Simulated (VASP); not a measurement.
SrSi3Au, 5 atoms in the cell. The structure is tetragonal, space group I4mm (No. 107). The conventional cell has a = 4.428 Å, b = 4.428 Å, c = 9.910 Å, α = 90.00°, β = 90.00°, γ = 90.00°. Around Au (site symmetry 4mm) lie 5 Si at 2.52 to 2.53 Å. Sr (site symmetry 4mm) is surrounded by 13 Si at 3.27 to 3.76 Å and 5 Au at 3.40 to 3.63 Å. Si (site symmetry 2mm) has 2 Au at 2.53 Å and 2 Si at 2.53 Å as nearest neighbours. Around Si (site symmetry 4mm) lie 1 Au at 2.52 Å and 4 Si at 2.53 Å. The cell is a database's computed one.

* Program: VASP 6.6.1
* Task: relaxation of cell and atoms
* Functional: RPBE
* Dispersion: D3
* Potentials or basis: VASP PAW PBE potentials, release 64 (Au, Sr_sv, Si)
* Cutoff: 600 eV
* k mesh: 9 × 9 × 9
* Occupations: fermi-dirac, width 0.05 eV
* Spin: no spin polarisation
* Further INCAR settings: ALGO = Normal; EDIFF = 1e-06; IBRION = 2; EDIFFG = -0.02; NSW = 60; ISIF = 3

Potentials or basis: VASP PAW PBE potentials, release 64 (Au, Sr_sv, Si).

The run is started by

```sh
$ cat potpaw_PBE.64/Au/POTCAR potpaw_PBE.64/Sr_sv/POTCAR potpaw_PBE.64/Si/POTCAR > POTCAR
$ mpirun -np 1 vasp_std > vasp.out
```

Hardware: 1 thread of Intel(R) Xeon(R) Platinum 8259CL CPU @ 2.50GHz (Skylake/Cascade Lake), with other jobs on the host.

Q: How long does it take, and how much memory?

A: Wall time 15 min on 1 thread of Intel(R) Xeon(R) Platinum 8259CL CPU @ 2.50GHz (Skylake/Cascade Lake), with other jobs on the host, peak memory 0.49 GiB. Counts: scf iterations 49, k points 75, ion steps 7.
